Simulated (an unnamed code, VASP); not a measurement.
**Al31O46 (amorphous Al2O3) in two plane-wave programs**

One calculation is typed for both programs; each brings its own data sets. How far apart do they land? Of the first pair: The structure shown is the start of the unnamed-code relaxation below; VASP solves that cell, so the two are compared at the walk's first step.

Main program and level: unnamed code; plane waves, with VASP 6.6.1 beside it; PBE.

## (1) The structure

The cell holds 154 atoms: 62 Al and 92 O. Cell: a = 12.482 Å, b = 12.482 Å, c = 12.482 Å, α = 90.0°, β = 90.0°, γ = 90.0°. It derives from Al2O3 (amorphous Al2O3). As first built, before any earlier steps moved the atoms or strained the cell (in the runner's words): 155 atoms (62 Al, 93 O) placed at random at 2.7 g/cm^3, melted at 5000 K for 10 ps at fixed volume with the Morse and Coulomb pair potential with partial charges (Pedone, Malavasi, Menziani, Cormack and Segre, J. Phys. Chem. B 110, 11780 (2006)). Quenched from 5000 K to 300 K at 20 K/ps and fixed volume, held 5 ps, then minimised at fixed cell. Nearest the centre at fractional (0.826, 0.927, 0.144): Al36 at 1.81 Å, Al25 at 1.85 Å, Al18 at 1.86 Å, O130 at 2.70 Å, O92 at 2.79 Å, O128 at 2.81 Å, O144 at 2.93 Å, O138 at 2.96 Å.

## (2) the unnamed code: relaxation, PBE

The unnamed code runs on its default PAW (the set named soft_2) files.

The two programs are compared at the cell with which this relaxation starts, whose forces are those of its first step.

The input, input.yaml:

```yaml
crystal:
  lattice:
    - [12.4819, 0.0, 0.0]
    - [0.0, 12.4819, 0.0]
    - [0.0, 0.0, 12.4819]
  atoms:
    - { symbol: Al, position: [0.30609, 0.6718, 0.01711] }
    - { symbol: Al, position: [0.85513, 0.92893, 0.46572] }
[... 4 atom lines left out ...]
    - { symbol: Al, position: [0.94435, 0.84363, 0.90001] }
[... 2 atom lines left out ...]
    - { symbol: Al, position: [0.82446, 0.22333, 0.2329] }
    - { symbol: Al, position: [0.42894, 0.92616, 0.25997] }
[... 1 atom line left out ...]
    - { symbol: Al, position: [0.18955, 0.06246, 0.18651] }
[... 4 atom lines left out ...]
    - { symbol: Al, position: [0.94003, 0.02116, 0.16351], spin: 0.6 }
[... 1 atom line left out ...]
    - { symbol: Al, position: [0.78964, 0.87815, 0.73863] }
[... 4 atom lines left out ...]
    - { symbol: Al, position: [0.74523, 0.93153, 0.01964], spin: 0.6 }
[... 9 atom lines left out ...]
    - { symbol: Al, position: [0.64333, 0.05943, 0.32017] }
    - { symbol: Al, position: [0.83644, 0.81565, 0.2353], spin: 0.6 }
[... 1 atom line left out ...]
    - { symbol: Al, position: [0.68028, 0.17399, 0.07956] }
    - { symbol: Al, position: [0.02159, 0.12585, 0.38765] }
[... 4 atom lines left out ...]
    - { symbol: Al, position: [0.77301, 0.5835, 0.16363] }
[... 3 atom lines left out ...]
    - { symbol: Al, position: [0.00045, 0.68979, 0.10745] }
[... 1 atom line left out ...]
    - { symbol: Al, position: [0.66903, 0.82368, 0.4103] }
[... 1 atom line left out ...]
    - { symbol: Al, position: [0.65106, 0.08967, 0.8493] }
[... 2 atom lines left out ...]
    - { symbol: Al, position: [0.60595, 0.77775, 0.17073] }
[... 1 atom line left out ...]
    - { symbol: Al, position: [0.07295, 0.0332, 0.96396] }
[... 2 atom lines left out ...]
    - { symbol: Al, position: [0.06916, 0.86205, 0.29505] }
[... 1 atom line left out ...]
    - { symbol: Al, position: [0.49156, 0.83715, 0.98553] }
[... 2 atom lines left out ...]
    - { symbol: O, position: [0.55841, 0.97362, 0.25391] }
[... 3 atom lines left out ...]
    - { symbol: O, position: [0.77132, 0.27558, 0.35514] }
[... 5 atom lines left out ...]
    - { symbol: O, position: [0.80079, 0.26248, 0.0959] }
    - { symbol: O, position: [0.64652, 0.64505, 0.12084] }
    - { symbol: O, position: [0.71316, 0.00493, 0.75076] }
[... 2 atom lines left out ...]
    - { symbol: O, position: [0.80745, 0.88819, 0.90071] }
[... 4 atom lines left out ...]
    - { symbol: O, position: [0.06888, 0.97566, 0.20808] }
[... 1 atom line left out ...]
    - { symbol: O, position: [0.87103, 0.6888, 0.18078] }
[... 4 atom lines left out ...]
    - { symbol: O, position: [0.92762, 0.86572, 0.33287] }
[... 4 atom lines left out ...]
    - { symbol: O, position: [0.19425, 0.01864, 0.03994] }
[... 1 atom line left out ...]
    - { symbol: O, position: [0.93133, 0.13118, 0.26543] }
[... 5 atom lines left out ...]
    - { symbol: O, position: [0.79402, 0.78839, 0.48012] }
    - { symbol: O, position: [0.97145, 0.02304, 0.47514] }
[... 1 atom line left out ...]
    - { symbol: O, position: [0.71239, 0.12817, 0.21311] }
[... 7 atom lines left out ...]
    - { symbol: O, position: [0.47126, 0.78334, 0.2231] }
    - { symbol: O, position: [0.07027, 0.92136, 0.87579] }
[... 1 atom line left out ...]
    - { symbol: O, position: [0.56998, 0.23374, 0.02415] }
[... 8 atom lines left out ...]
    - { symbol: O, position: [0.70107, 0.79214, 0.27338] }
[... 1 atom line left out ...]
    - { symbol: O, position: [0.95744, 0.05891, 0.03313] }
[... 2 atom lines left out ...]
    - { symbol: O, position: [0.69576, 0.06241, 0.98631] }
    - { symbol: O, position: [0.08984, 0.74103, 0.21932] }
[... 3 atom lines left out ...]
    - { symbol: O, position: [0.97563, 0.79126, 0.0204] }
[... 1 atom line left out ...]
    - { symbol: O, position: [0.91913, 0.80013, 0.76634] }
[... 2 atom lines left out ...]
    - { symbol: O, position: [0.72714, 0.9686, 0.40105] }
    - { symbol: O, position: [0.62544, 0.85049, 0.04926] }
[... 9 atom lines left out ...]
    - { symbol: O, position: [0.32905, 0.1556, 0.93962] }
magnetization:
  spin_polarized: true
kpoints:
  mp_grid: { grid: [1, 1, 1] }
hamiltonian:
  xc: pbe
scf:
  occupations: { method: fermi_dirac, width: 0.025 }
  lower_state_search: "off"
output:
  forces: true
  eigenvalues: true
relax:
  f_tol: 0.05
  max_steps: 90
```

The run is started by

```console
> dft run input.yaml --threads 4 --pin off --max-ram 8192MiB --backend cpu --events-out ev --progress --plain --runs-dir out
```

Numbers of over 12 decimals in the logs are rounded to 6 here.

The program printed:

```text
Engine: dft, aarch64-unknown-linux-gnu
Pseudopotentials: kind: paw
Pseudopotential: Al, paw, valence charge 3, recommended cutoff 420 eV (normal), Al.paw
Pseudopotential: O, paw, valence charge 6, recommended cutoff 420 eV (normal), O.paw
Functional definition: PBE
  parameter kappa = 0.804
  parameter beta = 0.066725
  exchange = pbe_x(kappa = kappa, mu = beta*pi^2/3)
  correlation = pbe_c(beta = beta)
Crystal: 154 atoms, lattice volume = 1944.653 Å³
Basis set: ecut = 420 eV, 38089 PW (Γ), exchange–correlation on 180×180×180 points (8 copies of the dense FFT grid, shifted against one another)
Bands: 524, of which v1, the nominal top of the filled ones, is band 369 counted from 1 (368 counted from 0)
Symmetry: 1 space group operations
Space group: P1 (ITA 1), of the structure as read, at distance tolerance 1.2e-4 Å
Magnetic group: BNS 1.1 (UNI 1), of the structure as read, at distance tolerance 1.2e-4 Å
k-points: 1
Non-local potential: Al, projectors of the file, l = 0: 2, l = 1: 2, l = 2: 1
Non-local potential: O, projectors of the file, l = 0: 2, l = 1: 2, l = 2: 1
PAW form: soft (Blöchl's): semilocal exchange-correlation on the pseudo side does not see the compensation charge
PAW one-centre angular grid: Al, 110 points (default); XC on 64 Gauss nodes
PAW one-centre angular grid: O, 110 points (default); XC on 64 Gauss nodes
Initial density: superposition of atomic densities (chi_scale 0.1, normalization cell, long waves kept (reshape's long-wave potential 0.22 eV rms))
Starting moments: Σ|m| = 1.8 μB on 3 of 154 sites
Initial wavefunctions: pseudopotential atomic-orbital guess
Functional: x = pbe(κ = 0.804, μ = 0.219515), c = pbe(β = 0.066725)
SCF iter   1: F=—  HF=-85819.850836 eV  |F-HF|=—  |Δ(HF+E_count)|=         —  Δρ=6.00e-2 (↑5.98e-2 ↓6.00e-2)  dr2=3.02e2  dr2_m=7.38e-2  M=0.000 μB ∫|m|=0.269 μB  β_m=0.30  ethr=3.10e-3  ⟨swp⟩=6.0  Hψ=4498  notcnv=0  defer=97
preconditioner: auto → Resta (q_TF=auto, 2.321 Å⁻¹)  ε∞=2.9  [insulator: Δε(μ)=2.961 eV  Ē_g=16.383 eV  σ=0.025 eV  W_gap=1.00  n_scr=436 (ndim 8)  ℏωp=22.9 eV  f_vac=0.028  D(μ)=0.00/eV (n_scr^D=0)  ε∞_Penn≈2.9]
spin=Collinear: Resta preconditioning applied to the charge; magnetization (m = ρ↑ − ρ↓) channel mixes plain (no charge-response kernel on spin).
SCF iter   2: F=—  HF=-85749.976689 eV  |F-HF|=—  |Δ(HF+E_count)|=    6.99e1  Δρ=2.57e-2 (↑2.56e-2 ↓2.57e-2)  dr2=6.20e1  dr2_m=3.63e-2  M=0.000 μB ∫|m|=0.245 μB  β_m=0.30  ethr=3.10e-3  ⟨swp⟩=2.5  Hψ=1958  notcnv=0  defer=297
SCF iter   3: F=—  HF=-85736.310851 eV  |F-HF|=—  |Δ(HF+E_count)|=    1.37e1  Δρ=1.56e-2 (↑1.56e-2 ↓1.56e-2)  dr2=1.03e1  dr2_m=1.78e-2  M=0.000 μB ∫|m|=0.205 μB  β_m=0.30  ethr=3.10e-3  ⟨swp⟩=2.5  Hψ=1812  notcnv=0  defer=292
SCF iter   4: F=—  HF=-85735.422417 eV  |F-HF|=—  |Δ(HF+E_count)|=   8.88e-1  Δρ=2.36e-3 (↑2.36e-3 ↓2.36e-3)  dr2=4.23e-1  dr2_m=8.42e-3  M=0.000 μB ∫|m|=0.154 μB  β_m=0.30  ethr=1.40e-3  ⟨swp⟩=4.0  Hψ=1386  notcnv=0  defer=292
SCF iter   5: F=—  HF=-85735.551644 eV  |F-HF|=—  |Δ(HF+E_count)|=   1.29e-1  Δρ=1.51e-3 (↑1.51e-3 ↓1.50e-3)  dr2=1.13e-1  dr2_m=4.42e-3  M=0.000 μB ∫|m|=0.120 μB  β_m=0.30  ethr=5.73e-5  ⟨swp⟩=2.5  Hψ=1592  notcnv=0  defer=292
SCF iter   6: F=—  HF=-85735.648020 eV  |F-HF|=—  |Δ(HF+E_count)|=   9.64e-2  Δρ=8.80e-4 (↑8.80e-4 ↓8.76e-4)  dr2=3.66e-2  dr2_m=2.39e-3  M=0.000 μB ∫|m|=0.093 μB  β_m=0.30  ethr=1.53e-5  ⟨swp⟩=3.0  Hψ=1603  notcnv=0  defer=292
Mixer restart at iter 6: flushing history
spin-set hold released at iteration 6 (site moments contracting): the magnetisation degrees of freedom join the quasi-Newton model from the next iteration; the mixer history was flushed
SCF iter   7: F=—  HF=-85735.674420 eV  |F-HF|=—  |Δ(HF+E_count)|=   2.64e-2  Δρ=6.50e-4 (↑6.50e-4 ↓6.49e-4)  dr2=2.29e-2  dr2_m=1.31e-3  M=0.000 μB ∫|m|=0.073 μB  β_m=0.65  ethr=4.97e-6  ⟨swp⟩=1.0  Hψ=756  notcnv=0  defer=292
SCF iter   8: F=—  HF=-85735.716512 eV  |F-HF|=—  |Δ(HF+E_count)|=   4.21e-2  Δρ=1.70e-4 (↑1.68e-4 ↓1.70e-4)  dr2=2.41e-3  dr2_m=4.59e-5  M=0.000 μB ∫|m|=0.011 μB  β_m=0.63  ethr=3.10e-6  ⟨swp⟩=2.5  Hψ=1354  notcnv=0  defer=292
SCF iter   9: F=—  HF=-85735.718055 eV  |F-HF|=—  |Δ(HF+E_count)|=   1.54e-3  Δρ=7.12e-5 (↑7.12e-5 ↓6.91e-5)  dr2=4.06e-4  dr2_m=1.85e-5  M=0.000 μB ∫|m|=0.003 μB  β_m=0.76  ethr=3.26e-7  ⟨swp⟩=2.0  Hψ=1360  notcnv=0  defer=292
SCF iter  10: F=—  HF=-85735.718408 eV  |F-HF|=—  |Δ(HF+E_count)|=   3.52e-4  Δρ=3.24e-5 (↑3.22e-5 ↓3.24e-5)  dr2=5.77e-5  dr2_m=4.73e-7  M=0.000 μB ∫|m|=0.001 μB  β_m=0.65  ethr=5.51e-8  ⟨swp⟩=2.0  Hψ=1506  notcnv=0  defer=292
SCF iter  11: F=-85735.718425 eV  HF=-85735.718419 eV  |F-HF|=5.70e-6  |Δ(HF+E_count)|=   1.17e-5  Δρ=8.36e-6 (↑7.90e-6 ↓8.36e-6)  dr2=5.13e-6  dr2_m=2.97e-7  M=0.000 μB ∫|m|=0.001 μB  ethr=7.82e-9  ⟨swp⟩=15.0  Hψ=6269  notcnv=0
[...]
- { symbol: Al, position: [4.494192269793839e-6, 0.689813, 0.108526] }
    - { symbol: Al, position: [0.768597, 0.466036, 0.620506] }
    - { symbol: Al, position: [0.671268, 0.820555, 0.408213] }
    - { symbol: Al, position: [0.188750, 0.643980, 0.258661] }
    - { symbol: Al, position: [0.650516, 0.089543, 0.849945] }
    - { symbol: Al, position: [0.856928, 0.668335, 0.524736] }
    - { symbol: Al, position: [0.995855, 0.999293, 0.625063] }
    - { symbol: Al, position: [0.606278, 0.778560, 0.168712] }
    - { symbol: Al, position: [0.817949, 0.376756, 0.00695708] }
    - { symbol: Al, position: [0.068941, 0.030427, 0.967831] }
    - { symbol: Al, position: [0.544445, 0.329699, 0.689089] }
    - { symbol: Al, position: [0.415941, 0.569188, 0.659386] }
    - { symbol: Al, position: [0.069790, 0.862466, 0.293965] }
    - { symbol: Al, position: [0.243937, 0.325219, 0.186406] }
    - { symbol: Al, position: [0.489184, 0.836924, 0.984458] }
    - { symbol: O, position: [0.054353, 0.576990, 0.057915] }
    - { symbol: O, position: [0.120574, 0.553555, 0.343817] }
    - { symbol: O, position: [0.557424, 0.977551, 0.251494] }
    - { symbol: O, position: [0.446877, 0.954098, 0.641982] }
    - { symbol: O, position: [0.900475, 0.346075, 0.892196] }
    - { symbol: O, position: [0.729214, 0.200253, 0.793441] }
    - { symbol: O, position: [0.771916, 0.275627, 0.354921] }
    - { symbol: O, position: [0.574681, 0.829468, 0.513195] }
    - { symbol: O, position: [0.325761, 0.788239, 0.549496] }
    - { symbol: O, position: [0.383393, 0.562485, 0.513455] }
    - { symbol: O, position: [0.292315, 0.633961, 0.154521] }
    - { symbol: O, position: [0.926835, 0.090227, 0.734625] }
    - { symbol: O, position: [0.801843, 0.262505, 0.096415] }
    - { symbol: O, position: [0.646391, 0.645205, 0.120475] }
    - { symbol: O, position: [0.712220, 0.00460213, 0.751273] }
    - { symbol: O, position: [0.495359, 0.302181, 0.825461] }
    - { symbol: O, position: [0.243934, 0.565042, 0.947322] }
    - { symbol: O, position: [0.806468, 0.886461, 0.899991] }
    - { symbol: O, position: [0.108881, 0.083058, 0.672346] }
    - { symbol: O, position: [0.304415, 0.585865, 0.732984] }
    - { symbol: O, position: [0.399750, 0.922445, 0.400366] }
    - { symbol: O, position: [0.820961, 0.493167, 0.076366] }
    - { symbol: O, position: [0.072715, 0.977429, 0.209224] }
    - { symbol: O, position: [0.862915, 0.430644, 0.718593] }
[...]
- { symbol: O, position: [0.452111, 0.695815, 0.017421] }
    - { symbol: O, position: [0.304969, 0.677274, 0.342248] }
    - { symbol: O, position: [0.818958, 0.410686, 0.497681] }
    - { symbol: O, position: [0.700377, 0.381542, 0.918577] }
    - { symbol: O, position: [0.604024, 0.356980, 0.223507] }
    - { symbol: O, position: [0.077327, 0.509640, 0.812006] }
    - { symbol: O, position: [0.745644, 0.602398, 0.588356] }
    - { symbol: O, position: [0.326616, 0.155941, 0.939151] }
```

Elapsed: 8 min, on 4 threads of Arm Neoverse V2, shared host; peak memory 4.8 GiB.

## (3) VASP: single point, PBE, start cell, pair 1

The same cell, functional, mesh and smearing now go to VASP, with its own data sets.

Lines of VASP's logs that name or quote its potential files are left out.

The input, INCAR:

```
SYSTEM = Al31O46
PREC = Accurate
ENCUT = 520
EDIFF = 1E-06
NELM = 200
ISMEAR = -1
SIGMA = 0.025
LREAL = Auto
ALGO = Normal
GGA = PE
NBANDS = 476
ISPIN = 2
MAGMOM = 0 -0 0 -0 0 0 -0 0 -0 0 -0 0 -0 -0 0 -0 0 -0 0 0 -0 -0 -0 0 0 -0 -0 -0 -0 -0 -0 -0 -0 -0 0 0 -0 -0 -0 0 -0 -0 -0 -0 -0 0 0 0 -0 0 -0 0 0 -0 -0 -0 -0 0 0 0 -0 0 -0 0 0 0 -0 0 -0 -0 -0 -0 -0 0 -0 0 0 0 0 0 -0 -0 0 0 -0 0 0 0 -0 0 0 -0 0 0 0 -0 -0 0 -0 -0 -0 0 -0 0 -0 -0 -0 -0 0 -0 0 -0 -0 -0 0 -0 0 -0 0 0 -0 -0 -0 0 -0 0 -0 0 -0 -0 0 -0 0 -0 0 -0 0 0 0 0 0 0 -0 0 -0 0 0 -0 0 -0 -0 0 -0 0
LORBIT = 11
LWAVE = .FALSE.
LCHARG = .FALSE.
ISIF = 2
LASPH = .TRUE.
GGA_COMPAT = .FALSE.
```

The input, POSCAR:

```
Al31O46
1.0
   12.4819000000      0.0000000000      0.0000000000
    0.0000000000     12.4819000000      0.0000000000
    0.0000000000      0.0000000000     12.4819000000
Al O
62 92
Direct
    0.3060912201      0.6717967617      0.0171127793
    0.8551262228      0.9289290893      0.4657223660
[... 4 atom lines left out ...]
    0.9443514209      0.8436295756      0.9000072104
[... 2 atom lines left out ...]
    0.8244578149      0.2233313838      0.2328972352
    0.4289411067      0.9261570754      0.2599684343
[... 1 atom line left out ...]
    0.1895464633      0.0624584398      0.1865100666
[... 4 atom lines left out ...]
    0.9400331680      0.0211586377      0.1635087607
[... 1 atom line left out ...]
    0.7896393978      0.8781515635      0.7386295356
[... 4 atom lines left out ...]
    0.7452310946      0.9315328596      0.0196364336
[... 9 atom lines left out ...]
    0.6433315441      0.0594300547      0.3201676027
    0.8364431697      0.8156530656      0.2353007154
[... 1 atom line left out ...]
    0.6802810470      0.1739879345      0.0795632075
    0.0215912642      0.1258462253      0.3876493162
[... 4 atom lines left out ...]
    0.7730073146      0.5835009093      0.1636289347
[... 3 atom lines left out ...]
    0.0004486496      0.6897908171      0.1074515899
[... 1 atom line left out ...]
    0.6690327594      0.8236806896      0.4102981117
[... 1 atom line left out ...]
    0.6510627388      0.0896738477      0.8493017890
[... 2 atom lines left out ...]
    0.6059494148      0.7777501823      0.1707272130
[... 1 atom line left out ...]
    0.0729536369      0.0332000737      0.9639638196
[... 2 atom lines left out ...]
    0.0691561381      0.8620482459      0.2950512342
[... 1 atom line left out ...]
    0.4915597786      0.8371481906      0.9855310490
[... 2 atom lines left out ...]
    0.5584085756      0.9736177986      0.2539116641
[... 3 atom lines left out ...]
    0.7713168668      0.2755830442      0.3551382402
[... 5 atom lines left out ...]
    0.8007915462      0.2624760653      0.0958988616
    0.6465201612      0.6450540382      0.1208389748
    0.7131606566      0.0049271345      0.7507590992
[... 2 atom lines left out ...]
    0.8074491864      0.8881900993      0.9007122313
[... 4 atom lines left out ...]
    0.0688837437      0.9756607568      0.2080772959
[... 1 atom line left out ...]
    0.8710292504      0.6887973786      0.1807817720
[... 4 atom lines left out ...]
    0.9276231984      0.8657175590      0.3328659900
[... 4 atom lines left out ...]
    0.1942492729      0.0186429951      0.0399378300
[... 1 atom line left out ...]
    0.9313325696      0.1311819515      0.2654323460
[... 5 atom lines left out ...]
    0.7940217435      0.7883895881      0.4801192126
    0.9714466548      0.0230413639      0.4751359969
[... 1 atom line left out ...]
    0.7123915430      0.1281695896      0.2131085812
[... 7 atom lines left out ...]
    0.4712583821      0.7833422796      0.2230990474
    0.0702697506      0.9213581266      0.8757881412
[... 1 atom line left out ...]
    0.5699773272      0.2337384533      0.0241469648
[... 8 atom lines left out ...]
    0.7010711510      0.7921390173      0.2733798540
[... 1 atom line left out ...]
    0.9574423766      0.0589093007      0.0331279693
[... 2 atom lines left out ...]
    0.6957594597      0.0624103702      0.9863081742
    0.0898420913      0.7410330158      0.2193175718
[... 3 atom lines left out ...]
    0.9756287104      0.7912577412      0.0203975356
[... 1 atom line left out ...]
    0.9191309015      0.8001265833      0.7663416627
[... 2 atom lines left out ...]
    0.7271409000      0.9686025365      0.4010527243
    0.6254416395      0.8504875059      0.0492633333
[... 9 atom lines left out ...]
    0.3290524680      0.1556013107      0.9396165648
```

The input, KPOINTS:

```
Automatic mesh
0
Gamma
1 1 1
0 0 0
```

Potentials, in the order of the species: Al and O (PBE family, release 64).

The run is started by

```console
> export OMP_NUM_THREADS=3
> mpirun -np 1 vasp_gam
```

The program printed:

```text
[banner, memory and clock lines left out]
running    1 mpi-ranks, on    1 nodes
[...]
Offloading initialized ...    1 GPUs detected
[...]
LDA part: xc-table for (Slater+PW92), standard interpolation
 POSCAR, INCAR and KPOINTS ok, starting setup
[...]
entering main loop
       N       E                     dE             d eps       ncg     rms          rms(c)
DAV:   1     0.634333398498E+04    0.63433E+04   -0.42224E+05  1928   0.150E+03
DAV:   2    -0.681933733061E+03   -0.70253E+04   -0.67797E+04  2368   0.355E+02
DAV:   3    -0.128646640232E+04   -0.60453E+03   -0.60015E+03  2240   0.110E+02
DAV:   4    -0.129851507333E+04   -0.12049E+02   -0.11999E+02  2232   0.171E+01
[...]
DAV:  17    -0.112624842443E+04    0.17843E-05   -0.48301E-05  2280   0.159E-02    0.124E-02
DAV:  18    -0.112624842305E+04    0.13832E-05   -0.20893E-05  2208   0.932E-03    0.653E-03
DAV:  19    -0.112624842260E+04    0.44745E-06   -0.30992E-06  1768   0.494E-03
   1 F= -.11262484E+04 E0= -.11262484E+04  d E =-.516159E-10  mag=     0.0000
```

Parts of OUTCAR (step 3):

```text
  Total      -33.0282543    -24.6583883    -16.4840138      0.7931463     -7.8795048    -10.5439583
[...]
15        0.341   0.424   0.000   0.765
   16        0.332   0.409   0.000   0.741
   17        0.342   0.419   0.000   0.761
   18        0.359   0.393   0.000   0.752
   19        0.317   0.387   0.000   0.703
   20        0.305   0.362   0.000   0.666
   21        0.337   0.406   0.000   0.743
   22        0.344   0.433   0.000   0.778
   23        0.342   0.417   0.000   0.759
   24        0.345   0.429   0.000   0.774
   25        0.349   0.370   0.000   0.719
   26        0.303   0.381   0.000   0.684
   27        0.346   0.435   0.000   0.781
   28        0.341   0.424   0.000   0.765
[...]
--------------------------------------------------
tot        163.155 357.590   0.000 520.745

 magnetization (x)
# of ion       s       p       d       tot
------------------------------------------
    1       -0.000  -0.000   0.000  -0.000
    2       -0.000  -0.000   0.000  -0.000
    3        0.000   0.000   0.000   0.000
    4       -0.000  -0.000   0.000  -0.000
    5       -0.000  -0.000   0.000  -0.000
    6        0.000   0.000   0.000   0.000
    7        0.000   0.000   0.000   0.000
    8       -0.000  -0.000   0.000  -0.000
    9       -0.000  -0.000   0.000  -0.000
   10       -0.000  -0.000   0.000  -0.000
   11        0.000  -0.000   0.000  -0.000
   12        0.000   0.000   0.000   0.000
   13       -0.000  -0.000   0.000  -0.000
[...]
--------------------------------------------------
tot          0.000   0.000   0.000   0.000

[... 2 further parts left out ...]
[key lines of the parts left out:]
E-fermi :   3.8238
```

The run ends at a pressure of -2.04 GPa, with forces up to 0.96 eV/Å.

(Part 1 of 2 ends here.)

[Lines on the potential files, build, host, timing and source positions are cut from VASP's logs without a mark.]

[Logs are printed without paths, hosts, clocks, repeated set-up lines and the standing remarks that a program may print on its own settings, such as how far it seeks lower states.]

[Hosts, paths, dates, database ids (printed as entryN), source tags and the programs' standing remarks are cut or masked in the printed files.]

[VASP runs that did not converge can be left out without a line of their own.]
